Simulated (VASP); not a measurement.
# Li2Ca (Fd-3m) in VASP: notebook

Li2Ca is run at these levels: r2SCAN; tasks: relaxation of cell and atoms, single point.

All numbers are computed with VASP 6.6.1; they aren't measurements. Logs are shortened: lines on timing, memory, paths and dates and some standing lists are left out, and cuts for length are marked.

## Step 1: The cell of the first run

It takes space group Fd-3m (No. 227, cubic). Conventional cell: a = 7.748 Å, b = 7.748 Å, c = 7.748 Å, α = 90.00°, β = 90.00°, γ = 90.00°. Li (site symmetry -3m) has 6 Li at 2.74 Å and 6 Ca at 3.21 Å within 3.6 Å. Ca (site symmetry -43m) has 12 Li at 3.21 Å and 4 Ca at 3.36 Å within 4.2 Å.

## Step 2: Relaxation of cell and atoms, r2SCAN, target pressure 15 GPa, at which the enthalpy is minimised

File POSCAR:

```
Li2Ca
1.0
    0.0000000000      3.8741466764      3.8741466764
    3.8741466764      0.0000000000      3.8741466764
    3.8741466764      3.8741466764      0.0000000000
Li Ca
4 2
Direct
    0.1250000000      0.1250000000      0.1250000000
    0.6250000000      0.1250000000      0.1250000000
    0.1250000000      0.1250000000      0.6250000000
    0.1250000000      0.6250000000      0.1250000000
    0.5000000000      0.5000000000      0.5000000000
    0.7500000000      0.7500000000      0.7500000000
```

File INCAR.step1:

```
SYSTEM = Li2Ca
PREC = Accurate
ENCUT = 600
ISMEAR = 0
SIGMA = 0.1
LREAL = .False.
LASPH = .True.
NELM = 100
GGA = PE
ALGO = Normal
EDIFF = 1E-4
LWAVE = .True.
LCHARG = .False.
```

File INCAR.step2:

```
SYSTEM = Li2Ca
PREC = Accurate
ENCUT = 600
EDIFF = 1E-6
ISMEAR = 0
SIGMA = 0.1
LREAL = .False.
LASPH = .True.
NELM = 100
ALGO = Normal
ISIF = 3
LWAVE = .False.
LCHARG = .False.
METAGGA = R2SCAN
LMIXTAU = .True.
IBRION = 2
NSW = 70
EDIFFG = -0.008
PSTRESS = 150.0
ISTART = 1
```

File KPOINTS:

```
Automatic mesh
0
Gamma
  8 8 8
  0 0 0
```

Potentials or basis: VASP PAW PBE potentials, release 64 (Li_sv, Ca_sv).

The run is started by

```console
cat potpaw_PBE.64/Li_sv/POTCAR potpaw_PBE.64/Ca_sv/POTCAR > POTCAR
cp INCAR.step1 INCAR
mpirun -np 1 vasp_std > vasp.out
cp INCAR.step2 INCAR
mpirun -np 1 vasp_std > vasp.out
```

OUTCAR:

```text
SYSTEM = Li2Ca
   PREC = Accurate
   ENCUT = 600
   EDIFF = 1E-6
   ISMEAR = 0
   LREAL = .False.
   LASPH = .True.
   NELM = 100
   ISIF = 3
   METAGGA = R2SCAN
   IBRION = 2
   NSW = 70
   EDIFFG = -0.008
   PSTRESS = 150.0
   ISTART = 1

 ion  position               nearest neighbor table
   1  0.125  0.125  0.125-
   2  0.625  0.125  0.125-
   3  0.125  0.125  0.625-
   4  0.125  0.625  0.125-
   5  0.500  0.500  0.500-
   6  0.750  0.750  0.750-

  LATTYP: Found a face centered cubic cell.
 ALAT       =     7.7482933528

  Lattice vectors:

 A1 = (   0.0000000000,   3.8741466764,   3.8741466764)
 A2 = (   3.8741466764,   0.0000000000,   3.8741466764)
 A3 = (   3.8741466764,   3.8741466764,   0.0000000000)

Analysis of symmetry for initial positions (statically):
=====================================================================
 Subroutine PRICEL returns:
 Original cell was already a primitive cell.

 Routine SETGRP: Setting up the symmetry group for a
 face centered cubic supercell.

 Subroutine GETGRP returns: Found 48 space group operations
 (whereof 24 operations were pure point group operations)
 out of a pool of 48 trial point group operations.

The static configuration has the point symmetry T_d .
 The point group associated with its full space group is O_h .

Analysis of symmetry for dynamics (positions and initial velocities):
=====================================================================
 Subroutine PRICEL returns:
 Original cell was already a primitive cell.

 Routine SETGRP: Setting up the symmetry group for a
 face centered cubic supercell.

 Subroutine GETGRP returns: Found 48 space group operations
 (whereof 24 operations were pure point group operations)
 out of a pool of 48 trial point group operations.

The dynamic configuration has the point symmetry T_d .
 The point group associated with its full space group is O_h .

 Subroutine INISYM returns: Found 48 space group operations
 (whereof 24 operations are pure point group operations),
 and found     1 'primitive' translations

----------------------------------------------------------------------------------------

                                     Primitive cell

  volume of cell :     116.2942

  direct lattice vectors                    reciprocal lattice vectors
     0.000000000  3.874146676  3.874146676    -0.129060679  0.129060679  0.129060679
     3.874146676  0.000000000  3.874146676     0.129060679 -0.129060679  0.129060679
     3.874146676  3.874146676  0.000000000     0.129060679  0.129060679 -0.129060679

  length of vectors
     5.478870772  5.478870772  5.478870772     0.223539653  0.223539653  0.223539653

  position of ions in fractional coordinates (direct lattice)
     0.125000000  0.125000000  0.125000000
     0.625000000  0.125000000  0.125000000
     0.125000000  0.125000000  0.625000000
     0.125000000  0.625000000  0.125000000
     0.500000000  0.500000000  0.500000000
     0.750000000  0.750000000  0.750000000

  ion indices of the primitive-cell ions
   primitive index   ion index
                 1           1
                 2           2
                 3           3
                 4           4
                 5           5
                 6           6

----------------------------------------------------------------------------------------

 KPOINTS: Automatic mesh

Automatic generation of k-mesh.
 Grid dimensions read from file:
 generate k-points for:    8    8    8

 Generating k-lattice:

  Cartesian coordinates                     Fractional coordinates (reciprocal lattice)
    -0.016132585  0.016132585  0.016132585     0.125000000  0.000000000  0.000000000
     0.016132585 -0.016132585  0.016132585     0.000000000  0.125000000  0.000000000
     0.016132585  0.016132585 -0.016132585     0.000000000  0.000000000  0.125000000

  Length of vectors
     0.027942457  0.027942457  0.027942457

  Shift w.r.t. Gamma in fractional coordinates (k-lattice)
     0.000000000  0.000000000  0.000000000

 Subroutine IBZKPT returns following result:
 ===========================================

 Found     29 irreducible k-points:

 Following reciprocal coordinates:
            Coordinates               Weight
  0.000000  0.000000  0.000000      1.000000
  0.125000  0.000000  0.000000      8.000000
  0.250000  0.000000  0.000000      8.000000
  0.375000  0.000000  0.000000      8.000000
  0.500000  0.000000  0.000000      4.000000
  0.125000  0.125000  0.000000      6.000000
[... 16 lines left out ...]
  0.500000  0.250000  0.125000     48.000000
 -0.375000  0.250000  0.125000     24.000000
 [... further k-points ...]
   k-points           NKPTS =     29   k-points in BZ     NKDIM =     29   number of bands    NBANDS=     20
   number of dos      NEDOS =    301   number of ions     NIONS =      6
   total plane-waves  NPLWV = 110592
   dimension x,y,z NGX =    48 NGY =   48 NGZ =   48
   dimension x,y,z NGXF=    96 NGYF=   96 NGZF=   96
   ions per type =               4   2
   NGX,Y,Z   is equivalent  to a cutoff of  14.56, 14.56, 14.56 a.u.
   NGXF,Y,Z  is equivalent  to a cutoff of  29.13, 29.13, 29.13 a.u.
 SYSTEM =  Li2Ca
   PREC   = accura    normal or accurate (medium, high low for compatibility)
   ISTART =      1    job   : 0-new  1-cont  2-samecut
   ICHARG =      0    charge: 1-file 2-atom 10-const
   ISPIN  =      1    spin polarized calculation?
   LNONCOLLINEAR =      F non collinear calculations
   LSORBIT =      F    spin-orbit coupling
   LASPH  =      T    aspherical Exc in radial PAW
   ENCUT  =  600.0 eV  44.10 Ry    6.64 a.u.  10.94 10.94 10.94*2*pi/ulx,y,z
   NELM   =    100;   NELMIN=  2; NELMDL=  0     # of ELM steps
   EDIFF  = 0.1E-05   stopping-criterion for ELM
   LREAL  =      F    real-space projection
   EDIFFG = -.8E-02   stopping-criterion for IOM
   NSW    =     70    number of steps for IOM
   IBRION =      2    ionic relax: 0-MD 1-quasi-New 2-CG
   NFREE  =      1    steps in history (QN), initial steepest desc. (CG)
   ISIF   =      3    stress and relaxation
   ISYM   =      2    0-nonsym 1-usesym 2-fastsym
   POTIM  = 0.5000    time-step for ionic-motion
   TEBEG  =    0.0;   TEEND  =   0.0 temperature during run
   PSTRESS=  150.0 pullay stress
   NELECT =      32.0000    total number of electrons
   NUPDOWN=      -1.0000    fix difference up-down
   EMIN   =  10.00;   EMAX   =-10.00  energy-range for DOS
   EFERMI =   0.00;   METHOD = LEGACY
   ISMEAR =     0;   SIGMA  =   0.10  broadening in eV -4-tet -1-fermi 0-gaus
   EFERMI_NEDOS =   21; number of points for ismear=-14 and -15
   IALGO  =     38    algorithm
   IMIX   =      4    mixing-type and parameters
     AMIX     =   0.40;   BMIX     =  1.00
     AMIX_MAG =   1.60;   BMIX_MAG =  1.00
  volume/ion in A,a.u.               =      19.38       130.80
  Fermi-wavevector in a.u.,A,eV,Ry     =   1.064810  2.012199 15.426561  1.133820
  Thomas-Fermi vector in A             =   2.200341
   LORBIT       =      0    0 simple, 1 ext, 2 COOP (PROOUT), +10 PAW based schemes
   METAGGA = R2SCAN    functional components
   LHFCALC =     F    Hartree Fock is set to
   AEXX    =    0.0000 exact exchange contribution
   IVDW    =     0    specifies the selected vdW correction
   LEPSILON=     F    determine dielectric tensor
   LRPA    =     F    only Hartree local field effects (RPA)
 conjugate gradient relaxation of ions
 non-spin polarized calculation
 Gauss-broadening in eV      SIGMA  =   0.10
  energy-cutoff  :      600.00
  volume of cell :      116.29
 maximum number of plane-waves:      3895
 NGX is ok and might be reduce to    48
   NGX = 21   NGY = 21   NGZ = 21

--------------------------------------- Ionic step        1  -------------------------------------------

 number of electron      32.0000010 magnetization

 Free energy of the ion-electron system (eV)
  ---------------------------------------------------
  ext. energy  EPLUGINS =         0.00000000
  ---------------------------------------------------
  free energy    TOTEN  =       -22.21166685 eV

  energy without entropy =      -22.18455632  energy(sigma->0) =      -22.19811159

------------------------ aborting loop because EDIFF is reached ----------------------------------------

  FORCE on cell =-STRESS in cart. coord.  units (eV):
  Direction    XX          YY          ZZ          XY          YZ          ZX
  --------------------------------------------------------------------------------------
  -------------------------------------------------------------------------------------
  Total        8.4724129      8.4724129      8.4724129      0.0000000      0.0000000     -0.0000000
  in kB      116.7238275    116.7238275    116.7238275      0.0000000      0.0000000     -0.0000000
  external PRESSURE =     -33.2761725 kB  Pullay stress =     150.0000000 kB
[... 111 lines left out ...]
  enthalpy is  TOTEN    =       -11.4041796778 eV   P V=       10.2088016441

--------------------------------------- Ionic step        4  -------------------------------------------

 number of electron      31.9999997 magnetization

 Free energy of the ion-electron system (eV)
  ---------------------------------------------------
  ext. energy  EPLUGINS =         0.00000000
  ---------------------------------------------------
  free energy    TOTEN  =       -21.59492328 eV

  energy without entropy =      -21.56254223  energy(sigma->0) =      -21.57873276

 E-fermi :   3.1192     XC(G=0):  -9.1976

 val. band max:        3.1010011809   @ k =   0.3750   0.0000   0.0000
 cond. band min:       3.1258108980   @ k =   0.2500   0.1250   0.0000
 fundamental gap:      0.0248097171
 Fermi energy:         3.1191976163

 k-point     1 :       0.0000    0.0000    0.0000
  band No.  band energies     occupation
      1     -44.2996      2.00000
      2     -44.2437      2.00000
      3     -44.2437      2.00000
      4     -44.2437      2.00000
      5     -39.8666      2.00000
      6     -39.7817      2.00000
[... 12 lines left out ...]
     19       3.6061      0.00000
[... 513 lines left out ...]
      4     -44.2439      2.00000
      5     -39.8395      2.00000
      6     -39.8093      2.00000
[... 12 lines left out ...]
     19       4.6204      0.00000
     20       4.6709      0.00000

 [... further k-points ...]
[... 5 lines left out ...]
  --------------------------------------------------------------------------------------
  -------------------------------------------------------------------------------------
  Total       10.1772135     10.1772135     10.1772135      0.0000000     -0.0000000      0.0000000
  in kB      149.8099189    149.8099189    149.8099189      0.0000000     -0.0000000      0.0000000
  external PRESSURE =      -0.1900811 kB  Pullay stress =     150.0000000 kB
[... 21 lines left out ...]
  FREE ENERGIE OF THE ION-ELECTRON SYSTEM (eV)
  ---------------------------------------------------
  free  energy   TOTEN  =       -21.5949232793 eV

  energy  without entropy=      -21.5625422323  energy(sigma->0) =      -21.57873276

  enthalpy is  TOTEN    =       -11.4047967398 eV   P V=       10.1901265395

 reached required accuracy - stopping structural energy minimisation
```

Wall time 39 min (1 thread of Intel Xeon Platinum 8259CL at 2.50GHz (Skylake/Cascade Lake), shared host); peak memory 0.42 GiB.

What came out:

| Property | Result |
| --- | --- |
| Free energy | -21.5949 eV |
| Relaxed volume | 18.14 Å³/atom |
| Relaxed cell | a = 5.359 Å, b = 5.359 Å, c = 5.359 Å, α = 60.00°, β = 60.00°, γ = 60.00° |
| Space group after relaxing (to 0.1 Å) | Fd-3m (No. 227) |
| Energy change on relaxing (the run minimises the enthalpy) | +102.8 meV/atom |
| Ionic steps | 4 |
| Pressure after relaxing | 15.0 GPa |
| Band gap on the k mesh | zero (bands 16 and 17 overlap by 0.18 eV) |

Step by step:
| step | energy change (eV) | largest force (eV/Å) | pressure (GPa) | volume (Å³) |
| --- | --- | --- | --- | --- |
| 1 | 0.0000 | 0.0000 | 11.67 | 116.29 |
| 2 | 0.5437 | 0.0000 | 14.68 | 109.65 |
| 3 | 0.5987 | 0.0000 | 14.92 | 109.04 |
| 4 | 0.6167 | 0.0000 | 14.98 | 108.84 |

Final structure:
```xyz
6
Lattice="0.0000 3.7896 3.7896 3.7896 0.0000 3.7896 3.7896 3.7896 0.0000" Properties=species:S:1:pos:R:3 pbc="T T T"
Li    0.9474    0.9474    0.9474
Li    0.9474    2.8422    2.8422
Li    2.8422    2.8422    0.9474
Li    2.8422    0.9474    2.8422
Ca    3.7896    3.7896    3.7896
Ca    5.6844    5.6844    5.6844
```

Caveat: the cutoff is under 1.25 times the usual one of these potentials, so pressure, stress and relaxed cells hold a basis-set (Pulay) error; the cell is relaxed towards a set pressure, so the run minimises the enthalpy, not the energy; the PAW data sets were made with another functional, which shifts forces and pressure a little.

## Step 3: Single point, r2SCAN

This run uses another cell than the first one, of 28.94 Å³/atom.

POSCAR, as its differences from that of step 2:

```diff
@@ -2,5 +2,5 @@
 1.0
-    0.0000000000      3.8741466764      3.8741466764
-    3.8741466764      0.0000000000      3.8741466764
-    3.8741466764      3.8741466764      0.0000000000
+    0.0000000000      4.4280000000      4.4280000000
+    4.4280000000      0.0000000000      4.4280000000
+    4.4280000000      4.4280000000      0.0000000000
 Li Ca
```

File INCAR.step1:

```
SYSTEM = Li2Ca
PREC = Accurate ; ENCUT = 520
ISMEAR = 0 ; SIGMA = 0.1
LREAL = .False. ; LASPH = .True.
NELM = 60 ; NBANDS = 25
GGA = PE ; ALGO = Normal
EDIFF = 1E-4 ; LWAVE = .True.
LCHARG = .False.
```

File INCAR.step2:

```
SYSTEM = Li2Ca
PREC = Accurate ; ENCUT = 520
EDIFF = 1E-6 ; ISMEAR = 0
SIGMA = 0.1 ; LREAL = .False.
LASPH = .True. ; NELM = 60
ALGO = Normal ; ISIF = 2
LWAVE = .False. ; LCHARG = .False.
METAGGA = R2SCAN ; LMIXTAU = .True.
NBANDS = 25 ; ISTART = 1
```

File KPOINTS:

```
Automatic mesh
0
Gamma
  4 4 4
  0 0 0
```

Potentials or basis: VASP PAW PBE potentials, release 64 (Li_sv, Ca_sv).

The run is started by

```console
cat potpaw_PBE.64/Li_sv/POTCAR potpaw_PBE.64/Ca_sv/POTCAR > POTCAR
cp INCAR.step1 INCAR
mpirun -np 1 vasp_std > vasp.out
cp INCAR.step2 INCAR
mpirun -np 1 vasp_std > vasp.out
```

It took 8.1 min on 1 thread of Oxide Virtual Turin-like, shared host; peak memory 0.34 GiB.

It converged, with:

- Free energy: -23.6775 eV
- Band gap on the k mesh: zero (bands 16 and 17 overlap by 0.60 eV)

Levels at points of the mesh, in eV from the Fermi level:
```csv
k point,band 13,band 14,band 15,band 16,band 17,band 18
"(0.00, 0.00, 0.00)",-3.97,0.28,0.28,0.28,0.61,0.71
"(0.50, 0.00, 0.00)",-2.75,-2.37,0.26,0.26,0.46,0.53
"(0.50, 0.50, 0.00)",-2.11,-2.11,-0.68,-0.68,-0.32,-0.32
```

Caveat: the cutoff is under 1.25 times the usual one of these potentials, so pressure, stress and relaxed cells hold a basis-set (Pulay) error; the PAW data sets were made with another functional, which shifts forces and pressure a little.

## Step 4: Single point, r2SCAN (25.06 Å³/atom)

This run uses another cell than the first one, of 25.06 Å³/atom.

POSCAR, as its differences from that of step 3:

```diff
@@ -2,5 +2,5 @@
 1.0
-    0.0000000000      4.4280000000      4.4280000000
-    4.4280000000      0.0000000000      4.4280000000
-    4.4280000000      4.4280000000      0.0000000000
+    0.0000000000      4.2205302115      4.2205302115
+    4.2205302115      0.0000000000      4.2205302115
+    4.2205302115      4.2205302115      0.0000000000
 Li Ca
```

File INCAR.step1:

```
SYSTEM = Li2Ca
  PREC = Accurate
  ENCUT = 520
  ISMEAR = 0
  SIGMA = 0.1
  LREAL = .FALSE.
  LASPH = .TRUE.
  NELM = 80
  NBANDS = 25
  GGA = PE
  ALGO = Normal
  EDIFF = 1E-4
  LWAVE = .TRUE.
  LCHARG = .FALSE.
```

File INCAR.step2:

```
SYSTEM = Li2Ca
  PREC = Accurate
  ENCUT = 520
  EDIFF = 1E-6
  ISMEAR = 0
  SIGMA = 0.1
  LREAL = .FALSE.
  LASPH = .TRUE.
  NELM = 80
  ALGO = Normal
  ISIF = 2
  LWAVE = .FALSE.
  LCHARG = .TRUE.
  METAGGA = R2SCAN
  LMIXTAU = .TRUE.
  LELF = .TRUE.
  LVHAR = .TRUE.
  NBANDS = 25
  ISTART = 1
```

File KPOINTS:

```
regular mesh
0
G
  8 8 8
  0 0 0
```

Potentials or basis: VASP PAW PBE potentials, release 64 (Li_sv, Ca_sv).

The run is started by

```console
cat potpaw_PBE.64/Li_sv/POTCAR potpaw_PBE.64/Ca_sv/POTCAR > POTCAR
cp INCAR.step1 INCAR
mpirun -np 1 vasp_std > vasp.out
cp INCAR.step2 INCAR
mpirun -np 1 vasp_std > vasp.out
```

OUTCAR:

```text
SYSTEM = Li2Ca
   PREC = Accurate
   ENCUT = 520
   EDIFF = 1E-6
   ISMEAR = 0
   LREAL = .FALSE.
   LASPH = .TRUE.
   NELM = 80
   ISIF = 2
   METAGGA = R2SCAN
   ISTART = 1

 ion  position               nearest neighbor table
   1  0.125  0.125  0.125-
   2  0.625  0.125  0.125-
   3  0.125  0.125  0.625-
   4  0.125  0.625  0.125-
   5  0.500  0.500  0.500-
   6  0.750  0.750  0.750-

[... 872 lines left out ...]

 [... further k-points ...]
[... 5 lines left out ...]
  --------------------------------------------------------------------------------------
  -------------------------------------------------------------------------------------
  Total        2.2950902      2.2950902      2.2950902      0.0000000      0.0000000     -0.0000000
  in kB       24.4556554     24.4556554     24.4556554      0.0000000      0.0000000     -0.0000000
  external PRESSURE =      24.4556554 kB  Pullay stress =       0.0000000 kB

 VOLUME and BASIS-vectors are now :
 -----------------------------------------------------------------------------
  energy-cutoff  :      520.00
  volume of cell :      150.36
      direct lattice vectors                 reciprocal lattice vectors
     0.000000000  4.220530211  4.220530211    -0.118468528  0.118468528  0.118468528
     4.220530211  0.000000000  4.220530211     0.118468528 -0.118468528  0.118468528
     4.220530211  4.220530211  0.000000000     0.118468528  0.118468528 -0.118468528

 POSITION                                       TOTAL-FORCE (eV/Angst)
 -----------------------------------------------------------------------------------
      1.05513      1.05513      1.05513         0.000000      0.000000      0.000000
      1.05513      3.16540      3.16540         0.000000      0.000000      0.000000
      3.16540      3.16540      1.05513         0.000000      0.000000      0.000000
      3.16540      1.05513      3.16540         0.000000      0.000000      0.000000
      4.22053      4.22053      4.22053        -0.000000     -0.000000     -0.000000
      6.33080      6.33080      6.33080         0.000000      0.000000      0.000000
 -----------------------------------------------------------------------------------
    total drift:                               -0.000000      0.000000      0.000000

  FREE ENERGIE OF THE ION-ELECTRON SYSTEM (eV)
  ---------------------------------------------------
  free  energy   TOTEN  =       -23.5843039218 eV

  energy  without entropy=      -23.5664841650  energy(sigma->0) =      -23.57539404
```

Run time: 14 min. Hardware: 1 thread of Oxide Virtual Turin-like, shared host; peak memory 0.37 GiB.

Results:

```yaml
Free_energy: -23.5843 eV
Band_gap_on_the_k_mesh: zero (bands 16 and 17 overlap by 0.68 eV)
```

Caveat: the cutoff is under 1.25 times the usual one of these potentials, so pressure, stress and relaxed cells hold a basis-set (Pulay) error; the PAW data sets were made with another functional, which shifts forces and pressure a little.

(Continued in part 2 of 2.)

The gap in the log of VASP goes by the Fermi energy; the results here count the filled bands.